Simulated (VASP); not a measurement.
A run of VASP 6.6.1 is set up as follows.

File INCAR:

```
PREC     = Accurate       # precision mode
ENCUT    = 520            # plane-wave cutoff, eV
EDIFF    = 1E-8           # SCF threshold, eV
ISMEAR   = -1             # smearing method
SIGMA    = 0.05           # smearing width, eV
LREAL    = False          # projectors in reciprocal space
LASPH    = True           # aspherical terms in the spheres
NELM     = 100            # most SCF steps
ALGO     = Normal         # electronic algorithm
ISIF     = 2              # what is computed and relaxed
LWAVE    = False          # write WAVECAR
LCHARG   = False          # write CHGCAR
GGA      = PS             # functional
LEFG     = True         
NBANDS   = 18             # bands
```

The input KPOINTS:

```
Automatic mesh
0
Gamma
  12 12 12
```

File POSCAR:

```
GaIr
1.0
    3.0040000000      0.0300400000      0.0300400000
    0.0300400000      3.0040000000      0.0300400000
    0.0300400000      0.0300400000      3.0040000000
Ga Ir
1 1
Direct
    0.0000000000      0.0000000000      0.0000000000
    0.5000000000      0.5000000000      0.5000000000
```

Potentials or basis: VASP PAW PBE potentials, release 64 (Ga_d, Ir).

Command:

```console
$ cat potpaw_PBE.64/Ga_d/POTCAR potpaw_PBE.64/Ir/POTCAR > POTCAR
$ mpirun -np 1 vasp_std > vasp.out
```

(1) What does it give for the band gap on the k mesh?

(2) Predict the pressure.

Results:

(1) zero (bands 11 and 12 overlap by 0.85 eV).

(2) 4.9 GPa.

Caveat: the cell differs from its parent crystal (equal xy, yz and zx shear strains of +2 %); the cell stands under pressure; without QUAD_EFG the Cq values of the log hold for a quadrupole moment of 1 mb, not for the nuclei; the PAW data sets were made with another functional, which shifts forces and pressure a little; spin-orbit coupling is left out, which moves the levels of the heavy elements.

The VASP run behind this (2 atoms in its input) took 36 s (wall time) on one MPI rank of Intel Xeon 8259CL. The host was shared with other jobs.
